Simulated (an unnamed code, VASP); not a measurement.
# La3In in two plane-wave programs

Wanted: the spread between two codes on one cell, functional and k mesh. The cell is taken from a series of VASP runs on this material, whose earlier steps may have relaxed, scaled or displaced it; both programs get it as it stands.

Program: the unnamed code. Level of theory: plane waves, with VASP 6.6.1 beside it; relaxation of cell and atoms at PBEsol, spin-orbit coupling. Results are calculated unless marked as measured.

## 1. The starting structure

It takes space group Pm-3m (No. 221, cubic). The conventional cell has a = 4.960 Å, b = 4.960 Å, c = 4.960 Å, α = 90.00°, β = 90.00°, γ = 90.00°. Nearest to La lie 8 La at 3.51 Å and 4 In at 3.51 Å. Nearest to In lie 12 La at 3.51 Å. Farther neighbours are not listed.

## 2. VASP: relaxation of cell and atoms, PBEsol, spin-orbit coupling

The relaxed volume is the usual yardstick between codes: its relative difference is about their pressure difference at one cell divided by the bulk modulus.

Lines of VASP's logs that name or quote its potential files are left out.

INCAR

```
SYSTEM = La3In
PREC = Accurate
ENCUT = 450
EDIFF = 1E-06
NELM = 100
ISMEAR = 1
SIGMA = 0.15
LREAL = .FALSE.
ALGO = Normal
GGA = PS
LNONCOLLINEAR = .TRUE.
MAGMOM = 0 0 0 0 0 0 0 0 0 0 0 0
NBANDS = 58
GGA_COMPAT = .FALSE.
LASPH = .TRUE.
LSORBIT = .TRUE.
LMAXMIX = 6
LORBIT = 11
LWAVE = .FALSE.
LCHARG = .FALSE.
KPAR = 8
IBRION = 2
NSW = 50
ISIF = 3
EDIFFG = -0.006
```

POSCAR

```
La3In
1.0
    4.9604490444      0.0000000000      0.0000000000
    0.0000000000      4.9604490444      0.0000000000
    0.0000000000      0.0000000000      4.9604490444
La In
3 1
Direct
    0.5000000000      0.5000000000      0.0000000000
    0.5000000000      0.0000000000      0.5000000000
    0.0000000000      0.5000000000      0.5000000000
    0.0000000000      0.0000000000      0.0000000000
```

KPOINTS

```
Automatic mesh
0
Gamma
6 6 6
0 0 0
```

PAW data sets: La and In_d (PBE family, release 64).

Launch:

```console
$ mpirun -np 8 vasp_ncl
```

Numbers of over 12 decimals in the logs are rounded to 6 here.

Output:

```text
[banner, memory and clock lines left out]
running    8 mpi-ranks, on    1 nodes
 distrk:  each k-point on    1 cores,    8 groups
 distr:  one band on    1 cores,    1 groups

 POSCAR found type information on POSCAR LaIn
 POSCAR found :  2 types and       4 ions
|                                                                             |
|           W    W    AA    RRRRR   N    N  II  N    N   GGGG   !!!           |
|           W    W   A  A   R    R  NN   N  II  NN   N  G    G  !!!           |
|           W    W  A    A  R    R  N N  N  II  N N  N  G       !!!           |
|           W WW W  AAAAAA  RRRRR   N  N N  II  N  N N  G  GGG   !            |
|           WW  WW  A    A  R   R   N   NN  II  N   NN  G    G                |
|           W    W  A    A  R    R  N    N  II  N    N   GGGG   !!!           |
|                                                                             |
|     For optimal performance we recommend to set                             |
|       NCORE = 2 up to number-of-cores-per-socket                            |
|     NCORE specifies how many cores store one orbital (NPAR=cpu/NCORE).      |
|     This setting can greatly improve the performance of VASP for DFT.       |
|     The default, NCORE=1 might be grossly inefficient on modern             |
|     multi-core architectures or massively parallel machines. Do your        |
|     Unfortunately you need to use the default for GW and RPA                |
|     calculations (for HF NCORE is supported but not extensively tested      |
|     yet).                                                                   |
|                                                                             |

|                                                                             |
|               ----> ADVICE to this user running VASP <----                  |
|                                                                             |
|     You enforced a specific xc type in the INCAR file but a different       |
|     [... a line on the potential file left out ...]
|     I HOPE YOU KNOW WHAT YOU ARE DOING!                                     |
|                                                                             |

 LDA part: xc-table for (Slater+PW92), standard interpolation
 POSCAR, INCAR and KPOINTS ok, starting setup
 FFT: planning ... GRIDC
 FFT: planning ... GRID_SOFT
 FFT: planning ... GRID
 WAVECAR not read
 entering main loop
       N       E                     dE             d eps       ncg     rms          rms(c)
DAV:   1     0.628991150137E+03    0.62899E+03   -0.14365E+04  2328   0.207E+03
DAV:   2     0.195789393012E+03   -0.43320E+03   -0.41688E+03  2952   0.486E+02
DAV:   3     0.104551465677E+02   -0.18533E+03   -0.18261E+03  3712   0.339E+02
DAV:   4    -0.172745759965E+02   -0.27730E+02   -0.26995E+02  4136   0.149E+02
DAV:   5    -0.206840971635E+02   -0.34095E+01   -0.33052E+01  4480   0.548E+01    0.699E+00
DAV:   6    -0.210577930594E+02   -0.37370E+00   -0.78865E+00  4312   0.249E+01    0.286E+00
DAV:   7    -0.211975737687E+02   -0.13978E+00   -0.19426E+00  4584   0.131E+01    0.118E+00
DAV:   8    -0.212391231701E+02   -0.41549E-01   -0.50349E-01  4632   0.550E+00    0.697E-01
DAV:   9    -0.212523583670E+02   -0.13235E-01   -0.14825E-01  4584   0.313E+00    0.367E-01
DAV:  10    -0.212598930717E+02   -0.75347E-02   -0.67718E-02  4504   0.178E+00    0.200E-01
DAV:  11    -0.212626067564E+02   -0.27137E-02   -0.22829E-02  4504   0.113E+00    0.105E-01
DAV:  12    -0.212640265832E+02   -0.14198E-02   -0.10650E-02  4624   0.614E-01    0.855E-02
DAV:  13    -0.212647521747E+02   -0.72559E-03   -0.61701E-03  4512   0.528E-01    0.208E-02
DAV:  14    -0.212649268313E+02   -0.17466E-03   -0.20389E-03  4576   0.315E-01    0.187E-02
DAV:  15    -0.212649693488E+02   -0.42517E-04   -0.54089E-04  3616   0.191E-01    0.216E-02
DAV:  16    -0.212649997367E+02   -0.30388E-04   -0.25069E-04  3600   0.992E-02    0.570E-03
DAV:  17    -0.212650061089E+02   -0.63722E-05   -0.67256E-05  3040   0.687E-02    0.869E-03
DAV:  18    -0.212650119191E+02   -0.58102E-05   -0.43695E-05  3648   0.390E-02    0.125E-03
DAV:  19    -0.212650130994E+02   -0.11803E-05   -0.10647E-05  2864   0.296E-02    0.377E-04
DAV:  20    -0.212650133781E+02   -0.27868E-06   -0.29843E-06  2232   0.130E-02
   1 F= -.21265013E+02 E0= -.21265322E+02  d E =-.212650E+02  mag=    -0.0000     0.0000     0.0000
 curvature:   0.00 expect dE= 0.000E+00 dE for cont linesearch  0.000E+00
 trial: gam= 0.00000 g(F)=  0.000E+00 g(S)=  0.107E-05 ort = 0.000E+00 (trialstep = 0.100E+01)
 search vector abs. value=  0.107E-05
 reached required accuracy - stopping structural energy minimisation
```

Hardware: 8 MPI ranks of Intel Xeon Platinum 8488C (Sapphire Rapids), shared host.

From OUTCAR (step 2):

```text
ion  position               nearest neighbor table
   1  0.500  0.500  0.000-   2 3.51   3 3.51   4 3.51   2 3.51   3 3.51   2 3.51   4 3.51   2 3.51
                             3 3.51   4 3.51   3 3.51   4 3.51
   2  0.500  0.000  0.500-   1 3.51   3 3.51   4 3.51   1 3.51   4 3.51   1 3.51   3 3.51   1 3.51
                             3 3.51   4 3.51   4 3.51   3 3.51
   3  0.000  0.500  0.500-   1 3.51   2 3.51   4 3.51   1 3.51   4 3.51   2 3.51   4 3.51   4 3.51
                             1 3.51   2 3.51   1 3.51   2 3.51
   4  0.000  0.000  0.000-   1 3.51   2 3.51   3 3.51   2 3.51   3 3.51   1 3.51   3 3.51   3 3.51
                             1 3.51   2 3.51   2 3.51   1 3.51

  LATTYP: Found a simple cubic cell.
 ALAT       =     4.9604490444

 Subroutine GETGRP returns: Found 48 space group operations
 (whereof 48 operations were pure point group operations)

The static configuration has the point symmetry O_h .

 Found     20 irreducible k-points:

   k-points           NKPTS =     20   k-points in BZ     NKDIM =     20   number of bands    NBANDS=     58

   dimension x,y,z NGX =    36 NGY =   36 NGZ =   36
   dimension x,y,z NGXF=    72 NGYF=   72 NGZF=   72

   ENCUT  =  450.0 eV  33.07 Ry    5.75 a.u.   8.58  8.58  8.58*2*pi/ulx,y,z

   NELECT =      46.0000    total number of electrons

 k-points in reciprocal lattice and weights: Automatic mesh
   0.00000000  0.00000000  0.00000000       0.005
   0.16666667  0.00000000  0.00000000       0.028
   0.33333333  0.00000000  0.00000000       0.028
   0.50000000  0.00000000  0.00000000       0.014
   0.16666667  0.16666667  0.00000000       0.056
   0.33333333  0.16666667  0.00000000       0.111
   0.50000000  0.16666667  0.00000000       0.056
   0.33333333  0.33333333  0.00000000       0.056
   0.50000000  0.33333333  0.00000000       0.056
[...]
0.50000000  0.50000000  0.33333333       0.028
   0.50000000  0.50000000  0.50000000       0.005

 average (electrostatic) potential at core
       1 -95.1303       2 -95.1303       3 -95.1303       4 -91.5907

 E-fermi :   8.6964

 k-point     1 :       0.0000    0.0000    0.0000
  band No.  band energies     occupation
    ...
     44       7.7560      1.00000
     45       7.7583      1.00000
     46       7.7583      1.00000
     47       7.7583      1.00000
     48       7.7583      1.00000
     49       9.4675     -0.00000
     50       9.4675     -0.00000
     51       9.6725     -0.00000
     52       9.6725     -0.00000
     53       9.6725     -0.00000
    ...

 k-point     2 :       0.1667    0.0000    0.0000
  band No.  band energies     occupation
    ...
     44       7.8367      1.00000
     45       7.8794      1.00000
     46       7.8794      1.00000
     47       8.0246      1.00000
     48       8.0246      1.00000
     49       9.4017     -0.00000
     50       9.4017     -0.00000
     51       9.5278     -0.00000
     52       9.5278     -0.00000
     53       9.5611     -0.00000
    ...

 k-point     3 :       0.3333    0.0000    0.0000
  band No.  band energies     occupation
    ...
     42       7.8887      1.00000
     43       7.9735      1.00000
     44       7.9735      1.00000
     45       8.0256      1.00000
     46       8.0256      1.00000
     47       8.7696      0.13645
     48       8.7696      0.13645
     49       9.6512     -0.00000
     50       9.6512     -0.00000
     51       9.6606     -0.00000
    ...

  Total        0.0054472      0.0054472      0.0054472      0.0000000      0.0000000     -0.0000000
  in kB        0.0715026      0.0715026      0.0715026      0.0000000      0.0000000     -0.0000000
  external PRESSURE =       0.0715026 kB  Pullay stress =       0.0000000 kB

  energy-cutoff  :      450.00
  volume of cell :      122.06
      direct lattice vectors                 reciprocal lattice vectors
     4.960449044  0.000000000  0.000000000     0.201594652  0.000000000  0.000000000
     0.000000000  4.960449044  0.000000000     0.000000000  0.201594652  0.000000000
     0.000000000  0.000000000  4.960449044     0.000000000  0.000000000  0.201594652

 POSITION                                       TOTAL-FORCE (eV/Angst)
 -----------------------------------------------------------------------------------
      2.48022      2.48022      0.00000         0.000000      0.000000      0.000000
      2.48022      0.00000      2.48022         0.000000      0.000000      0.000000
      0.00000      2.48022      2.48022         0.000000      0.000000      0.000000
      0.00000      0.00000      0.00000         0.000000      0.000000      0.000000
 -----------------------------------------------------------------------------------
    total drift:                                0.000000      0.000000      0.000000

  FREE ENERGIE OF THE ION-ELECTRON SYSTEM (eV)
  ---------------------------------------------------
  free  energy   TOTEN  =       -21.2650133781 eV

  energy  without entropy=      -21.2659400876  energy(sigma->0) =      -21.26532228

 reached required accuracy - stopping structural energy minimisation

 Spin-Orbit-Coupling matrix elements
 Ion:    1  E_soc:     -0.5994494
 Ion:    2  E_soc:     -0.5994494
 Ion:    3  E_soc:     -0.5994494
 Ion:    4  E_soc:     -0.0790551

 total charge
# of ion       s       p       d       f       tot
--------------------------------------------------
    1        2.081   5.538   0.966   0.101   8.686
    2        2.081   5.538   0.966   0.101   8.686
    3        2.081   5.538   0.966   0.101   8.686
    4        0.903   0.754   9.820   0.000  11.477
--------------------------------------------------
tot          7.147  17.368  12.718   0.302  37.535

 magnetization (x)
# of ion       s       p       d       f       tot
--------------------------------------------------
    1       -0.000   0.000   0.000   0.000  -0.000
    2       -0.000   0.000  -0.000   0.000  -0.000
    3        0.000  -0.000  -0.000   0.000   0.000
    4        0.000   0.000  -0.000   0.000   0.000
--------------------------------------------------
tot         -0.000   0.000  -0.000   0.000  -0.000

 magnetization (y)
# of ion       s       p       d       f       tot
--------------------------------------------------
    1        0.000   0.000   0.000  -0.000   0.000
    2       -0.000   0.000  -0.000   0.000  -0.000
    3        0.000  -0.000   0.000   0.000   0.000
    4       -0.000  -0.000   0.000   0.000  -0.000
--------------------------------------------------
tot          0.000   0.000   0.000   0.000   0.000

 magnetization (z)
# of ion       s       p       d       f       tot
--------------------------------------------------
    1       -0.000  -0.000   0.000   0.000  -0.000
    2        0.000   0.000   0.000   0.000   0.000
    3       -0.000  -0.000  -0.000   0.000  -0.000
    4       -0.000  -0.000  -0.000   0.000  -0.000
--------------------------------------------------
tot         -0.000  -0.000   0.000   0.000  -0.000

[... 3 further parts left out ...]
```

CONTCAR:

```
La3In
   1.00000000000000
     4.9604490443999998    0.0000000000000000    0.0000000000000000
     0.0000000000000000    4.9604490443999998    0.0000000000000000
     0.0000000000000000    0.0000000000000000    4.9604490443999998
  La              In
     3     1
Direct
     0.5000000000000000    0.5000000000000000    0.0000000000000000
     0.5000000000000000    0.0000000000000000    0.5000000000000000
     0.0000000000000000    0.5000000000000000    0.5000000000000000
     0.0000000000000000    0.0000000000000000    0.0000000000000000
```

The run keeps the 48 symmetry operations of its start, so it cannot find a distortion of lower symmetry.

(Continued in part 2 of 2.)

[Lines on the potential files, build, host, timing and source positions are cut from VASP's logs without a mark.]

[Logs are printed without paths, hosts, clocks, repeated set-up lines and the standing remarks that a program may print on its own settings, such as how far it seeks lower states.]

[Hosts, paths, dates, database ids (printed as entryN), source tags and the programs' standing remarks are cut or masked in the printed files.]
